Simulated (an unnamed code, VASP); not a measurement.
# ZnP2 (P4_32_12): VASP beside the unnamed code

One calculation is typed for both programs; each brings its own data sets. How far apart do they land? The cell is taken from a series of runs on this material, whose earlier steps may have relaxed, scaled, displaced or heated it; both programs get it as it stands.

Method: plane waves, with VASP 6.6.1 beside it; LDA, in the unnamed code.

### Step 1. The structure

Symmetry: P4_32_12, No. 96, tetragonal system. Conventional cell: a = 5.053 Å, b = 5.053 Å, c = 18.415 Å, α = 90.00°, β = 90.00°, γ = 90.00°. Zn has 4 P at 2.35 to 2.40 Å nearest. Nearest to P lie 2 P at 2.17 to 2.21 Å and 2 Zn at 2.37 to 2.38 Å. P has 2 P at 2.17 to 2.21 Å and 2 Zn at 2.35 to 2.40 Å nearest. Farther neighbours are not listed.

### Step 2. VASP: relaxation of cell and atoms, LDA

The relaxed volume is the usual yardstick between codes: in a stiff, nearly cubic crystal its relative difference is about their pressure difference at one cell divided by the bulk modulus.

Lines of VASP's logs that name or quote its potential files are left out.

File INCAR:

```
SYSTEM = ZnP2
PREC = Accurate
ENCUT = 500
EDIFF = 1E-07
NELM = 120
ISMEAR = -1
SIGMA = 0.01
LREAL = .FALSE.
ALGO = Normal
GGA = PW92
NBANDS = 112
LORBIT = 11
LWAVE = .FALSE.
LCHARG = .FALSE.
ISIF = 3
IBRION = 2
NSW = 80
EDIFFG = -0.005
LASPH = .TRUE.
GGA_COMPAT = .FALSE.
NELMIN = 4
EFERMI = MIDGAP
KPAR = 4
```

File POSCAR:

```
ZnP2
1.0
    5.0527190000      0.0000000000      0.0000000000
    0.0000000000      5.0527190000      0.0000000000
    0.0000000000      0.0000000000     18.4153420000
Zn P
8 16
Direct
    0.3450004839      0.8630397317      0.4491663392
    0.6549997140      0.1369606642      0.9491663392
    0.8630396327      0.3450005829      0.5508336608
    0.3630396327      0.1549998130      0.6991663392
    0.6369605652      0.8450005829      0.1991663392
    0.1549997140      0.3630397317      0.3008336608
    0.8450004839      0.6369606642      0.8008336608
    0.1369605652      0.6549998130      0.0508336609
    0.9905061512      0.0183698124      0.3759608429
    0.0094940467      0.9816305835      0.8759608429
    0.0183697134      0.9905062502      0.6240391571
    0.5183697134      0.5094941457      0.6259608429
    0.4816304845      0.4905062503      0.1259608429
    0.5094940467      0.5183698124      0.3740391571
    0.4905061512      0.4816305835      0.8740391571
    0.9816304845      0.0094941457      0.1240391571
    0.8026881170      0.3192661714      0.0592468972
    0.1807341255      0.3026882160      0.8092468972
    0.8192660724      0.6973121799      0.3092468972
    0.3026881170      0.1807342245      0.1907531028
    0.6973120809      0.8192661714      0.6907531028
    0.1973120809      0.6807342245      0.5592468972
    0.3192660724      0.8026882160      0.9407531028
    0.6807341255      0.1973121799      0.4407531028
```

File KPOINTS:

```
Automatic mesh
0
Gamma
5 5 2
0 0 0
```

Potentials, in the order of the species: Zn and P (LDA family, release 64).

On the command line:

```console
$ mpirun -np 4 vasp_std
```

Numbers of over 12 decimals in the logs are rounded to 6 here.

Log:

```text
[banner, memory and clock lines left out]
running    4 mpi-ranks, on    1 nodes
 distrk:  each k-point on    1 cores,    4 groups
 distr:  one band on    1 cores,    1 groups

 POSCAR found type information on POSCAR ZnP
 POSCAR found :  2 types and      24 ions
|                                                                             |
|               ----> ADVICE to this user running VASP <----                  |
|                                                                             |
|     You have a (more or less) 'large supercell' and for larger cells it     |
|     might be more efficient to use real-space projection operators.         |
|     Therefore, try LREAL= Auto in the INCAR file.                           |
|     Mind: For very accurate calculation, you might also keep the            |
|     reciprocal projection scheme (i.e. LREAL=.FALSE.).                      |
|                                                                             |

|                                                                             |
|               ----> ADVICE to this user running VASP <----                  |
|                                                                             |
|     You enforced a specific xc type in the INCAR file but a different       |
|     [... a line on the potential file left out ...]
|     I HOPE YOU KNOW WHAT YOU ARE DOING!                                     |
|                                                                             |

 LDA part: xc-table for (Slater(with rela. corr.)+PW92), standard interpolation
 POSCAR, INCAR and KPOINTS ok, starting setup
 FFT: planning ... GRIDC
 FFT: planning ... GRID_SOFT
 FFT: planning ... GRID
 WAVECAR not read
 entering main loop
       N       E                     dE             d eps       ncg     rms          rms(c)
DAV:   1     0.141188824310E+04    0.14119E+04   -0.72310E+04  2688   0.166E+03
DAV:   2     0.115944549396E+03   -0.12959E+04   -0.12331E+04  2688   0.409E+02
DAV:   3    -0.106879058450E+03   -0.22282E+03   -0.21218E+03  3040   0.159E+02
DAV:   4    -0.120984677377E+03   -0.14106E+02   -0.13913E+02  3168   0.397E+01
DAV:   5    -0.121355310249E+03   -0.37063E+00   -0.36898E+00  3176   0.619E+00    0.225E+01
DAV:   6    -0.117590400361E+03    0.37649E+01   -0.10549E+01  3568   0.473E+01    0.148E+01
DAV:   7    -0.117351511536E+03    0.23889E+00   -0.84271E+00  3120   0.104E+01    0.516E+00
DAV:   8    -0.117300468163E+03    0.51043E-01   -0.26402E-01  3616   0.179E+00    0.170E+00
DAV:   9    -0.117269702058E+03    0.30766E-01   -0.12828E-01  3472   0.247E+00    0.478E-01
DAV:  10    -0.117265983659E+03    0.37184E-02   -0.33070E-02  3656   0.123E+00    0.165E-01
DAV:  11    -0.117265969033E+03    0.14626E-04   -0.68602E-03  3416   0.455E-01    0.139E-01
DAV:  12    -0.117266278402E+03   -0.30937E-03   -0.15457E-03  3664   0.218E-01    0.972E-02
DAV:  13    -0.117266006121E+03    0.27228E-03   -0.16569E-03  3552   0.339E-01    0.696E-02
DAV:  14    -0.117266020045E+03   -0.13924E-04   -0.20213E-04  3120   0.587E-02    0.293E-02
DAV:  15    -0.117266016989E+03    0.30560E-05   -0.11860E-05  4016   0.150E-02    0.266E-02
DAV:  16    -0.117266016174E+03    0.81482E-06   -0.31178E-06  3600   0.720E-03    0.126E-02
DAV:  17    -0.117266016231E+03   -0.56938E-07   -0.78415E-07  2816   0.400E-03
   1 F= -.11726602E+03 E0= -.11726602E+03  d E =-.117266E+03
[... from here on, the cycles between the ionic steps are left out ...]
   3 F= -.11744638E+03 E0= -.11744638E+03  d E =-.180359E+00
   4 F= -.11746833E+03 E0= -.11746833E+03  d E =-.219588E-01
   5 F= -.11746835E+03 E0= -.11746835E+03  d E =-.219708E-01
   6 F= -.11746911E+03 E0= -.11746911E+03  d E =-.761315E-03
   7 F= -.11746914E+03 E0= -.11746914E+03  d E =-.793196E-03
   8 F= -.11746930E+03 E0= -.11746930E+03  d E =-.160922E-03
   9 F= -.11746936E+03 E0= -.11746936E+03  d E =-.222239E-03
  10 F= -.11746936E+03 E0= -.11746936E+03  d E =-.222825E-03
  11 F= -.11746942E+03 E0= -.11746942E+03  d E =-.608909E-04
  12 F= -.11746942E+03 E0= -.11746942E+03  d E =-.611223E-04
 curvature:  -0.98 expect dE=-0.485E-04 dE for cont linesearch -0.226E-06
 trial: gam= 0.25380 g(F)=  0.352E-04 g(S)=  0.145E-04 ort = 0.675E-05 (trialstep = 0.122E+01)
 search vector abs. value=  0.658E-04
 bond charge predicted
       N       E                     dE             d eps       ncg     rms          rms(c)
DAV:   1    -0.117469476590E+03   -0.53125E-04   -0.35036E-03  2808   0.243E-01    0.559E-02
DAV:   2    -0.117469466309E+03    0.10280E-04   -0.39782E-04  3648   0.152E-01    0.206E-02
DAV:   3    -0.117469463075E+03    0.32340E-05   -0.26397E-05  3056   0.297E-02    0.131E-02
DAV:   4    -0.117469460771E+03    0.23039E-05   -0.41736E-06  3088   0.710E-03    0.534E-03
DAV:   5    -0.117469460516E+03    0.25516E-06   -0.93191E-07  3312   0.593E-03    0.221E-03
DAV:   6    -0.117469460528E+03   -0.11569E-07   -0.41683E-07  2280   0.480E-03
  13 F= -.11746946E+03 E0= -.11746946E+03  d E =-.370728E-04
 trial-energy change:   -0.000037  1 .order   -0.000038   -0.000063   -0.000014
 step:   1.6857(harm=  1.5762)  dis= 0.00065  next Energy=  -117.469463 (dE=-0.398E-04)
 reached required accuracy - stopping structural energy minimisation
```

Parts of OUTCAR (step 2):

```text
ion  position               nearest neighbor table
   1  0.345  0.863  0.449-  22 2.35  14 2.37   9 2.38  24 2.40
   2  0.655  0.137  0.949-  17 2.35  15 2.37  10 2.38  23 2.40
   3  0.863  0.345  0.551-  24 2.35  12 2.37  11 2.38  22 2.40
   4  0.363  0.155  0.699-  18 2.35  11 2.37  12 2.38  21 2.40
   5  0.637  0.845  0.199-  19 2.35  16 2.37  13 2.38  20 2.40
   6  0.155  0.363  0.301-  20 2.35   9 2.37  14 2.38  19 2.40
   7  0.845  0.637  0.801-  21 2.35  10 2.37  15 2.38  18 2.40
   8  0.137  0.655  0.051-  23 2.35  13 2.37  16 2.38  17 2.40
   9  0.991  0.018  0.376-  24 2.17  19 2.21   6 2.37   1 2.38
  10  0.009  0.982  0.876-  23 2.17  18 2.21   7 2.37   2 2.38
  11  0.018  0.991  0.624-  22 2.17  21 2.21   4 2.37   3 2.38
  12  0.518  0.509  0.626-  21 2.17  22 2.21   3 2.37   4 2.38
  13  0.482  0.491  0.126-  20 2.17  17 2.21   8 2.37   5 2.38
  14  0.509  0.518  0.374-  19 2.17  24 2.21   1 2.37   6 2.38
  15  0.491  0.482  0.874-  18 2.17  23 2.21   2 2.37   7 2.38
  16  0.982  0.009  0.124-  17 2.17  20 2.21   5 2.37   8 2.38
  17  0.803  0.319  0.059-  16 2.17  13 2.21   2 2.35   8 2.40
  18  0.181  0.303  0.809-  15 2.17  10 2.21   4 2.35   7 2.40
  19  0.819  0.697  0.309-  14 2.17   9 2.21   5 2.35   6 2.40
  20  0.303  0.181  0.191-  13 2.17  16 2.21   6 2.35   5 2.40
  21  0.697  0.819  0.691-  12 2.17  11 2.21   7 2.35   4 2.40
  22  0.197  0.681  0.559-  11 2.17  12 2.21   1 2.35   3 2.40
  23  0.319  0.803  0.941-  10 2.17  15 2.21   8 2.35   2 2.40
  24  0.681  0.197  0.441-   9 2.17  14 2.21   3 2.35   1 2.40

  LATTYP: Found a simple tetragonal cell.
 ALAT       =     5.0527190000
 C/A-ratio  =     3.6446400443

 Subroutine GETGRP returns: Found  8 space group operations
 (whereof  2 operations were pure point group operations)

The static configuration has the point symmetry C_2 .
 The point group associated with its full space group is D_4 .

 Found     12 irreducible k-points:

   k-points           NKPTS =     12   k-points in BZ     NKDIM =     12   number of bands    NBANDS=    112

   dimension x,y,z NGX =    40 NGY =   40 NGZ =  140
   dimension x,y,z NGXF=    80 NGYF=   80 NGZF=  280

   ENCUT  =  500.0 eV  36.75 Ry    6.06 a.u.   9.21  9.21 33.58*2*pi/ulx,y,z

   NELECT =     176.0000    total number of electrons

 k-points in reciprocal lattice and weights: Automatic mesh
   0.00000000  0.00000000  0.00000000       0.020
   0.20000000  0.00000000  0.00000000       0.080
   0.40000000  0.00000000  0.00000000       0.080
   0.20000000  0.20000000  0.00000000       0.080
   0.40000000  0.20000000  0.00000000       0.160
   0.40000000  0.40000000  0.00000000       0.080
   0.00000000  0.00000000  0.50000000       0.020
   0.20000000  0.00000000  0.50000000       0.080
   0.40000000  0.00000000  0.50000000       0.080
   0.20000000  0.20000000  0.50000000       0.080
   0.40000000  0.20000000  0.50000000       0.160
   0.40000000  0.40000000  0.50000000       0.080

 average (electrostatic) potential at core
       1 -36.1061       2 -36.1061       3 -36.1061       4 -36.1061       5 -36.1061
       6 -36.1061       7 -36.1061       8 -36.1061       9 -85.3972      10 -85.3972
      11 -85.3972      12 -85.3972      13 -85.3972      14 -85.3972      15 -85.3972
      16 -85.3972      17 -85.4937      18 -85.4937      19 -85.4937      20 -85.4937
      21 -85.4937      22 -85.4937      23 -85.4937      24 -85.4937

 E-fermi :   4.6335

 k-point     1 :       0.0000    0.0000    0.0000
  band No.  band energies     occupation
    ...
     84       3.0759      2.00000
     85       3.0759      2.00000
     86       3.1426      2.00000
     87       3.3588      2.00000
     88       3.8510      2.00000
     89       5.2771      0.00000
     90       5.4775      0.00000
     91       5.7121      0.00000
     92       5.7121      0.00000
     93       6.0903      0.00000
    ...

 k-point     2 :       0.2000    0.0000    0.0000
  band No.  band energies     occupation
    ...
     84       3.0709      2.00000
     85       3.2101      2.00000
     86       3.4820      2.00000
     87       3.5785      2.00000
     88       3.6936      2.00000
     89       5.4848      0.00000
     90       5.5859      0.00000
     91       5.7982      0.00000
     92       5.8627      0.00000
     93       6.1530      0.00000
    ...

 k-point     3 :       0.4000    0.0000    0.0000
  band No.  band energies     occupation
    ...
     84       3.1402      2.00000
     85       3.1790      2.00000
     86       3.4537      2.00000
     87       3.5817      2.00000
     88       3.7639      2.00000
     89       5.8452      0.00000
     90       6.1780      0.00000
     91       6.2803      0.00000
     92       6.3398      0.00000
     93       6.5675      0.00000
    ...

  Total       -0.0370077     -0.0370077      0.0065617      0.0000000      0.0000000      0.0000000
  in kB       -0.1313404     -0.1313404      0.0232875      0.0000000      0.0000000      0.0000000
  external PRESSURE =      -0.0797978 kB  Pullay stress =       0.0000000 kB

  energy-cutoff  :      500.00
  volume of cell :      451.45
      direct lattice vectors                 reciprocal lattice vectors
     4.983535245  0.000000000 -0.000000000     0.200660766 -0.000000000  0.000000000
     0.000000000  4.983535245 -0.000000000    -0.000000000  0.200660766 -0.000000000
    -0.000000000  0.000000000 18.177317004     0.000000000  0.000000000  0.055013619

 POSITION                                       TOTAL-FORCE (eV/Angst)
 -----------------------------------------------------------------------------------
      1.72280      4.30293      8.16876         0.000639     -0.002098      0.001850
      3.26073      0.68061     17.25742        -0.000639      0.002098      0.001850
      4.30293      1.72280     10.00855        -0.002098      0.000639     -0.001850
      1.81116      0.76897     12.71309        -0.002098     -0.000639      0.001850
      3.17238      4.21457      3.62443         0.002098      0.000639      0.001850
      0.76897      1.81116      5.46422        -0.000639     -0.002098     -0.001850
      4.21457      3.17238     14.55288         0.000639      0.002098     -0.001850
      0.68061      3.26073      0.91989         0.002098     -0.000639     -0.001850
      4.95437      0.09573      6.83285         0.002398     -0.001173     -0.001187
      0.02917      4.88781     15.92151        -0.002398      0.001173     -0.001187
      0.09573      4.95437     11.34446        -0.001173      0.002398      0.001187
      2.58750      2.52094     11.37718        -0.001173     -0.002398     -0.001187
      2.39604      2.46260      2.28853         0.001173      0.002398     -0.001187
      2.52094      2.58750      6.80013        -0.002398     -0.001173      0.001187
      2.46260      2.39604     15.88879         0.002398      0.001173      0.001187
      4.88780      0.02917      2.25580         0.001173     -0.002398      0.001187
      4.00667      1.59872      1.06164        -0.003063     -0.001458     -0.000017
      0.89305      1.51490     14.69463         0.001458     -0.003063     -0.000017
      4.09048      3.46863      5.60597        -0.001458      0.003063     -0.000017
      1.51490      0.89305      3.48269        -0.003063      0.001458      0.000017
      3.46863      4.09048     12.57135         0.003063     -0.001458      0.000017
      0.97686      3.38482     10.15030         0.003063      0.001458     -0.000017
      1.59872      4.00667     17.11567        -0.001458     -0.003063      0.000017
      3.38482      0.97686      8.02702         0.001458      0.003063      0.000017
 -----------------------------------------------------------------------------------
    total drift:                               -0.000004     -0.000006      0.000110

  FREE ENERGIE OF THE ION-ELECTRON SYSTEM (eV)
  ---------------------------------------------------
  free  energy   TOTEN  =      -117.4694605279 eV

  energy  without entropy=     -117.4694605279  energy(sigma->0) =     -117.46946053

 reached required accuracy - stopping structural energy minimisation

 total charge
# of ion       s       p       d       tot
------------------------------------------
    1        0.613   0.606   9.743  10.961
    2        0.613   0.606   9.743  10.961
    3        0.613   0.606   9.743  10.961
    4        0.613   0.606   9.743  10.961
    5        0.613   0.606   9.743  10.961
    6        0.613   0.606   9.743  10.961
    7        0.613   0.606   9.743  10.961
    8        0.613   0.606   9.743  10.961
    9        1.034   1.494   0.000   2.528
   10        1.034   1.494   0.000   2.528
   11        1.034   1.494   0.000   2.528
   12        1.034   1.494   0.000   2.528
   13        1.034   1.494   0.000   2.528
   14        1.034   1.494   0.000   2.528
   15        1.034   1.494   0.000   2.528
   16        1.034   1.494   0.000   2.528
   17        1.032   1.489   0.000   2.520
   18        1.032   1.489   0.000   2.520
   19        1.032   1.489   0.000   2.520
   20        1.032   1.489   0.000   2.520
   21        1.032   1.489   0.000   2.520
   22        1.032   1.489   0.000   2.520
   23        1.032   1.489   0.000   2.520
   24        1.032   1.489   0.000   2.520
--------------------------------------------------
tot         21.428  28.705  77.944 128.077

[... 3 further parts left out ...]
```

CONTCAR:

```
ZnP2
   1.00000000000000
     4.9835352446294667    0.0000000000000000   -0.0000000000000000
     0.0000000000000000    4.9835352446294667   -0.0000000000000000
    -0.0000000000000000    0.0000000000000000   18.1773170044002512
  Zn              P
     8    16
Direct
     0.3456990102990002    0.8634286016623421    0.4493932666461744
     0.6543011876010001    0.1365717942376533    0.9493932666461742
     0.8634285026623446    0.3456991092989978    0.5506067333538258
     0.3634285026623447    0.1543012866010048    0.6993932666461742
     0.6365716952376558    0.8456991092989978    0.1993932666461743
     0.1543011876010001    0.3634286016623422    0.3006067333538256
     0.8456990102990003    0.6365717942376533    0.8006067333538258
     0.1365716952376558    0.6543012866010047    0.0506067334538204
     0.9941471073200788    0.0192096662956928    0.3759000722727064
     0.0058530905799218    0.9807907296043097    0.8759000722727065
     0.0192095672956882    0.9941472063200764    0.6240999277272935
     0.5192095672956882    0.5058531895799262    0.6259000722727065
     0.4807906306043123    0.4941472064200779    0.1259000722727065
     0.5058530905799216    0.5192096662956929    0.3740999277272936
     0.4941471073200786    0.4807907296043099    0.8740999277272935
     0.9807906306043122    0.0058531895799264    0.1240999277272934
     0.8039818582289698    0.3207995203981632    0.0584048084335948
     0.1792007765018419    0.3039819572289675    0.8084048084335946
     0.8207994213981585    0.6960184386710352    0.3084048084335949
     0.3039818582289700    0.1792008755018394    0.1915951915664052
     0.6960183396710306    0.8207995203981632    0.6915951915664054
     0.1960183396710306    0.6792008755018394    0.5584048084335946
     0.3207994213981585    0.8039819572289674    0.9415951915664054
     0.6792007765018419    0.1960184386710352    0.4415951915664051
```

The run keeps the 8 symmetry operations of its start, so it cannot find a distortion of lower symmetry.

(Part 1 of 2 ends here.)

[Lines on the potential files, build, host, timing and source positions are cut from VASP's logs without a mark.]

[Logs are printed without paths, hosts, clocks, repeated set-up lines and the standing remarks that a program may print on its own settings, such as how far it seeks lower states.]

[Hosts, paths, dates, database ids (printed as entryN), source tags and the programs' standing remarks are cut or masked in the printed files.]

[VASP runs that did not converge can be left out without a line of their own.]
